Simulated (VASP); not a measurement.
A run of VASP 6.6.1:

INCAR

```
  ALGO = Normal
  DIPOL = 0.5 0.5 0.500
  EDIFF = 1E-6
  ENCUT = 520
  GGA = PE
  IDIPOL = 3
  ISIF = 2
  ISMEAR = -1
  LASPH = True
  LCHARG = False
  LDAU = True
  LDAUJ = 0 0
  LDAUL = 2 2
  LDAUPRINT = 1
  LDAUTYPE = 2
  LDAUU = 2 2
  LDIPOL = True
  LMAXMIX = 4
  LREAL = False
  LWAVE = False
  NBANDS = 39
  NELM = 80
  PREC = Accurate
  SIGMA = 0.05
```

KPOINTS

```
k-points
0
Gamma
  8 8 1
```

The input POSCAR:

```
PdPt
1.0
    2.7668025956      0.0000000000      0.0000000000
   -1.3834012978      2.3961213350      0.0000000000
    0.0000000000      0.0000000000     26.4009171702
Pt Pd
3 3
Direct
    0.3333333333      0.6666666667      0.2840810397
    0.0000000000      0.0000000000      0.4568162079
    0.6666666666      0.3333333333      0.6295513762
    0.6666666667      0.3333333333      0.3704486238
    0.3333333333      0.6666666667      0.5431837921
    0.0000000000      0.0000000000      0.7159189603
```

Potentials or basis: VASP PAW PBE potentials, release 64 (Pt, Pd).

Launch:

```console
$ cat potpaw_PBE.64/Pt/POTCAR potpaw_PBE.64/Pd/POTCAR > POTCAR
$ mpirun -np 1 vasp_std > vasp.out
```

Hardware: 1 thread of Intel(R) Xeon(R) Platinum 8488C (Sapphire Rapids), on a shared host.

Q: How long does it take, and how much memory?

A: Wall time 2.2 min on 1 thread of Intel(R) Xeon(R) Platinum 8488C (Sapphire Rapids), with other jobs on the host, peak memory 0.35 GiB. Counts: scf iterations 39, k points 10.
